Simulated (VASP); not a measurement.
# CaCu2O3: structure and properties in VASP, part 4 of 8

How well does r2SCAN + rVV10 reproduce what experiment finds for CaCu2O3? The cell is relaxed first, and properties follow on it. The start is a computed cell from the Materials Project.

VASP 6.6.1; r2SCAN with rVV10, no spin polarisation; plane waves and PAW (Ca_sv, Cu, O).

Still holding for the runs below: This run has no spin polarisation, although Cu can carry a moment. The k-mesh is coarse for a metal. Oxides and halides of Cu are often magnetic insulators, and a metal at this level, without U or exact exchange, may be an artefact.

So far. Step 2 (Relaxing cell and atoms (r2SCAN + rVV10)): It ends with a largest force of 0.009 eV/Å and a pressure of -0.06 GPa. Step 3 (Second relaxation): It ends with a largest force of 0.009 eV/Å and a pressure of -0.05 GPa. The volume moved by under 0.01 %: the run met its threshold at the first step. The relaxed cell has a, b, c = 4.054, 10.231, 3.458 Å (conventional setting).

## 4. Density, ELF and potential (r2SCAN + rVV10)

The relaxed cell gets a fresh self-consistent run, on a basis set for its own volume, to fix the density and to check the remaining stress.

INCAR

```
SYSTEM = CaCu2O3
PREC = Accurate
ENCUT = 520
EDIFF = 1E-06
NELM = 100
ISMEAR = 0
SIGMA = 0.05
LREAL = .FALSE.
ALGO = Normal
METAGGA = R2SCAN
LUSE_VDW = .TRUE.
IVDW_NL = 2
BPARAM = 11.95
CPARAM = 0.0093
LASPH = .TRUE.
NBANDS = 62
LORBIT = 11
LWAVE = .FALSE.
LCHARG = .TRUE.
NCORE = 2
ISIF = 2
LELF = .TRUE.
LVHAR = .TRUE.
```

POSCAR

```
CaCu2O3
1.0
    4.0537761648      0.0000000000      0.0000000000
    0.0000000000     10.2307341413      0.0000000000
    0.0000000000      0.0000000000      3.4576592270
Ca Cu O
2 4 6
Direct
    0.0000000000      0.0000000000      0.3649935645
    0.5000000000      0.5000000000      0.6350064355
    0.0000000000      0.6657396220      0.1324772355
    0.0000000000      0.3342603780      0.1324772355
    0.5000000000      0.8342603780      0.8675227645
    0.5000000000      0.1657396220      0.8675227645
    0.5000000000      0.0000000000      0.6449507537
    0.0000000000      0.5000000000      0.3550492463
    0.0000000000      0.1682634275      0.8936728481
    0.5000000000      0.6682634275      0.1063271519
    0.5000000000      0.3317365725      0.1063271519
    0.0000000000      0.8317365725      0.8936728481
```

KPOINTS

```
Automatic mesh
0
Gamma
5 2 6
0 0 0
```

PAW data sets: Ca_sv, Cu and O (PBE family, release 64).

Command:

```
> mpirun -np 8 vasp_std
```

Output:

```text
[banner, memory and clock lines left out]
running    8 mpi-ranks, on    1 nodes
 distrk:  each k-point on    8 cores,    1 groups
 distr:  one band on    2 cores,    4 groups

 POSCAR found type information on POSCAR CaCuO
 POSCAR found :  3 types and      12 ions
 [... a notice as in an earlier step ...]

 [... a notice as in an earlier step ...]

 LDA part: xc-table for (None), standard interpolation
|                                                                             |
|           W    W    AA    RRRRR   N    N  II  N    N   GGGG   !!!           |
|           W    W   A  A   R    R  NN   N  II  NN   N  G    G  !!!           |
|           W    W  A    A  R    R  N N  N  II  N N  N  G       !!!           |
|           W WW W  AAAAAA  RRRRR   N  N N  II  N  N N  G  GGG   !            |
|           WW  WW  A    A  R   R   N   NN  II  N   NN  G    G                |
|           W    W  A    A  R    R  N    N  II  N    N   GGGG   !!!           |
|                                                                             |
|     The number of bands has been changed from the values supplied in        |
|     The orbitals not found in the WAVECAR file will be initialized with     |
|     random numbers, which is usually adequate. For correlated               |
|     calculations, however, you should redo the groundstate calculation.     |
|     I found NBANDS = 62. Now, NBANDS = 64.                                  |
|                                                                             |

 POSCAR, INCAR and KPOINTS ok, starting setup
 FFT: planning ... GRIDC
 FFT: planning ... GRID_SOFT
 FFT: planning ... GRID
 WAVECAR not read
 entering main loop
       N       E                     dE             d eps       ncg     rms          rms(c)
Total rVV10 correction in eV:      2.6314166   103.7189415
DAV:   1     0.129898009464E+04    0.12990E+04   -0.45964E+04  3072   0.217E+03
DAV:   2     0.128927438634E+03   -0.11701E+04   -0.11040E+04  3112   0.571E+02
DAV:   3    -0.122688365325E+03   -0.25162E+03   -0.23569E+03  4136   0.257E+02
DAV:   4    -0.151638784048E+03   -0.28950E+02   -0.28292E+02  5096   0.918E+01
DAV:   5    -0.153166749466E+03   -0.15280E+01   -0.15141E+01  5864   0.218E+01    0.317E+01
Total rVV10 correction in eV:      2.6486158   103.7189395
DAV:   6    -0.121429320602E+03    0.31737E+02   -0.22226E+02  4752   0.200E+02    0.249E+01
Total rVV10 correction in eV:      2.7036167   103.7189407
DAV:   7    -0.107883234488E+03    0.13546E+02   -0.49529E+01  4256   0.119E+02    0.671E+00
Total rVV10 correction in eV:      2.7303271   103.7189402
DAV:   8    -0.108821450964E+03   -0.93822E+00   -0.11128E+01  4928   0.277E+01    0.336E+00
Total rVV10 correction in eV:      2.8019697   103.7189401
DAV:   9    -0.108822037395E+03   -0.58643E-03   -0.87406E-01  4768   0.734E+00    0.961E-01
Total rVV10 correction in eV:      2.7927666   103.7189402
DAV:  10    -0.108806899296E+03    0.15138E-01   -0.13994E-01  4864   0.386E+00    0.540E-01
Total rVV10 correction in eV:      2.7924534   103.7189402
DAV:  11    -0.108806128692E+03    0.77060E-03   -0.26593E-02  5104   0.120E+00    0.245E-01
Total rVV10 correction in eV:      2.7944879   103.7189402
DAV:  12    -0.108805580452E+03    0.54824E-03   -0.47127E-03  5360   0.968E-01    0.755E-02
Total rVV10 correction in eV:      2.7952765   103.7189402
DAV:  13    -0.108805830444E+03   -0.24999E-03   -0.19938E-03  5232   0.429E-01    0.865E-02
Total rVV10 correction in eV:      2.7958231   103.7189402
DAV:  14    -0.108805750442E+03    0.80003E-04   -0.63107E-04  4808   0.163E-01    0.390E-02
Total rVV10 correction in eV:      2.7958097   103.7189402
DAV:  15    -0.108805724678E+03    0.25764E-04   -0.10088E-04  4848   0.140E-01    0.850E-03
Total rVV10 correction in eV:      2.7957932   103.7189402
DAV:  16    -0.108805726890E+03   -0.22126E-05   -0.35771E-05  4624   0.425E-02    0.658E-03
Total rVV10 correction in eV:      2.7958175   103.7189402
DAV:  17    -0.108805725847E+03    0.10434E-05   -0.15106E-06  2344   0.155E-02    0.305E-03
Total rVV10 correction in eV:      2.7958404   103.7189402
DAV:  18    -0.108805726299E+03   -0.45245E-06   -0.15109E-06  2312   0.914E-03
Total rVV10 correction in eV:      2.7958522   103.7189402
Total rVV10 correction in eV:      2.7958454   103.7189402
   1 F= -.10880573E+03 E0= -.10880248E+03  d E =-.648699E-02
```

Wall time 85 s (8 MPI ranks of Intel Xeon 6975P-C (Granite Rapids), shared host); peak memory 1.6 GiB; 11 min of CPU time.

From OUTCAR (step 4):

```text
 Found     24 irreducible k-points:

   k-points           NKPTS =     24   k-points in BZ     NKDIM =     24   number of bands    NBANDS=     64

   NELECT =     100.0000    total number of electrons

 E-fermi :   4.2752

 k-point     1 :       0.0000    0.0000    0.0000
  band No.  band energies     occupation
    ...
     48       2.8850      2.00000
     49       3.0178      2.00000
     50       3.2545      2.00000
     51       3.3103      2.00000
     52       3.3136      2.00000
     53       6.7055      0.00000
     54       8.0186      0.00000
     55       9.0169      0.00000
     56       9.1028      0.00000
     57       9.7342      0.00000
    ...

 k-point     2 :       0.2000    0.0000    0.0000
  band No.  band energies     occupation
    ...
     47       2.6626      2.00000
     48       3.0456      2.00000
     49       3.8881      2.00000
     50       4.0358      2.00000
     51       4.0943      2.00000
     52       4.3044      0.40967
     53       7.3050      0.00000
     54       8.1897      0.00000
     55       9.1760      0.00000
     56       9.1916      0.00000
    ...

  Total       -0.0931916     -0.0165086     -0.0091153      0.0000000      0.0000000      0.0000000
  in kB       -1.0412105     -0.1844469     -0.1018433      0.0000000      0.0000000      0.0000000
  external PRESSURE =      -0.4425003 kB  Pullay stress =       0.0000000 kB

 POSITION                                       TOTAL-FORCE (eV/Angst)
 -----------------------------------------------------------------------------------
      0.00000      0.00000      1.26202         0.000000      0.000000      0.001391
      2.02689      5.11537      2.19564         0.000000      0.000000     -0.001391
      0.00000      6.81101      0.45806         0.000000     -0.000987      0.000789
      0.00000      3.41973      0.45806         0.000000      0.000987      0.000789
      2.02689      8.53510      2.99960         0.000000      0.000987     -0.000789
      2.02689      1.69564      2.99960         0.000000     -0.000987     -0.000789
      2.02689      0.00000      2.23002         0.000000      0.000000     -0.009035
      0.00000      5.11537      1.22764         0.000000      0.000000      0.009035
      0.00000      1.72146      3.09002        -0.000000      0.003712     -0.003616
      2.02689      6.83683      0.36764         0.000000      0.003712      0.003616
      2.02689      3.39391      0.36764         0.000000     -0.003712      0.003616
      0.00000      8.50928      3.09002        -0.000000     -0.003712     -0.003616
 -----------------------------------------------------------------------------------
    total drift:                                0.000000      0.000000     -0.000000

  FREE ENERGIE OF THE ION-ELECTRON SYSTEM (eV)
  ---------------------------------------------------
  free  energy   TOTEN  =      -108.8057262993 eV

  energy  without entropy=     -108.7992393069  energy(sigma->0) =     -108.80248280

[... 11 parts as in an earlier step ...]

[... 3 further parts left out ...]
```

Numbers from this step:

* SCF cycles: 18
* bands: 64
* pressure: -0.04425 GPa

Valence electrons inside each PAW sphere by angular momentum. Sphere charges, by row:

```
atom  s (e)  p (e)  d (e)  tot (e)
 Ca1  2.034  5.878  0.281    8.193
 Ca2  2.034  5.878  0.281    8.193
 Cu3  0.405  0.419  9.142    9.966
 Cu4  0.405  0.419  9.142    9.966
 Cu5  0.405  0.419  9.142    9.966
 Cu6  0.405  0.419  9.142    9.966
  O7  1.562  3.494      0    5.056
  O8  1.562  3.494      0    5.056
  O9  1.571  3.424      0    4.996
 O10  1.571  3.424      0    4.996
 O11  1.571  3.424      0    4.996
 O12  1.571  3.424      0    4.996
```

Valence density in the bc plane at fractional x = 0.000, with atoms of Ca and Cu and O within 0.2 Å of it. It is the smooth field of the valence electrons, not physical close to the nuclei.

Ten even steps from '0' (0 e/Å³) to '9' (16 e/Å³), each cell a mean:
```
00013420000000000000000342000
00002310000000000000000231000
00000000000000000000000000000
00000000000000000000000000000
21000000000001210000000000012
32000000000002431000000000013
21000000144101220024300000002
00000000288200000049610000000
00001200144100000025300121000
```
Columns run along b (10.2 Å), rows up along c (3.5 Å). Atoms in or near the plane, at fractional coordinates: Ca at (0.00, 0.36), Cu at (0.67, 0.13), Cu at (0.33, 0.13), O at (0.50, 0.36), O at (0.17, 0.89), O at (0.83, 0.89).

Electrostatic potential energy in the bc plane at fractional x = 0.000, with atoms of Ca and Cu and O within 0.2 Å of it. With pseudopotentials it is smooth inside the atoms' cores, unlike the true potential.

Ten even steps from '0' (-52 eV) to '9' (4 eV), each cell a mean:
```
99950038755799999865687001899
99971059999999999999998203899
88998899999999999999999989998
67899999999999999999999999876
35689999999996138999999999864
24689999766782005875689999753
35789997421475127621259999864
67899996200269888510048999976
88984377311479999621258526998
```
Columns run along b (10.2 Å; values clipped at the 3rd and 97th percentile), rows up along c (3.5 Å). Atoms in or near the plane, at fractional coordinates: Ca at (0.00, 0.36), Cu at (0.67, 0.13), Cu at (0.33, 0.13), O at (0.50, 0.36), O at (0.17, 0.89), O at (0.83, 0.89).

ELF in the bc plane at fractional x = 0.000, with atoms of Ca and Cu and O within 0.2 Å of it. It is the smooth field of the valence electrons, not physical close to the nuclei.

Values, 5 rows by 16 columns, each cell a mean:
```
0.07 0.66 0.67 0.75 0.33 0.17 0.18 0.08 0.07 0.14 0.19 0.18 0.75 0.62 0.78 0.20
0.27 0.28 0.72 0.69 0.21 0.07 0.10 0.37 0.44 0.16 0.08 0.12 0.57 0.76 0.42 0.22
0.67 0.43 0.10 0.11 0.09 0.14 0.29 0.74 0.73 0.47 0.13 0.11 0.08 0.13 0.24 0.70
0.64 0.41 0.20 0.18 0.14 0.07 0.22 0.70 0.66 0.41 0.08 0.12 0.15 0.23 0.25 0.66
0.30 0.37 0.77 0.65 0.13 0.02 0.12 0.37 0.47 0.17 0.03 0.06 0.50 0.78 0.54 0.25
```
Columns run along b (10.2 Å), rows up along c (3.5 Å). Atoms in or near the plane, at fractional coordinates: Ca at (0.00, 0.36), Cu at (0.67, 0.13), Cu at (0.33, 0.13), O at (0.50, 0.36), O at (0.17, 0.89), O at (0.83, 0.89).

In this run the pressure is -0.04 GPa, small enough to go on.

[end of part 4 of 8]

[Lines on the potential files, build, host, timing and source positions are cut from VASP's logs without a mark.]

[Logs are printed without paths, hosts, clocks, repeated set-up lines and the standing remarks that a program may print on its own settings, such as how far it seeks lower states.]

[Hosts, paths, dates, database ids (printed as entryN), source tags and the programs' standing remarks are cut or masked in the printed files.]

[A measured line is paired with the nearest computed mode of its activity, which favours agreement.]

[In band tables of VASP the shares of atoms and orbitals are scaled to a sum of 1 inside the atoms' spheres.]
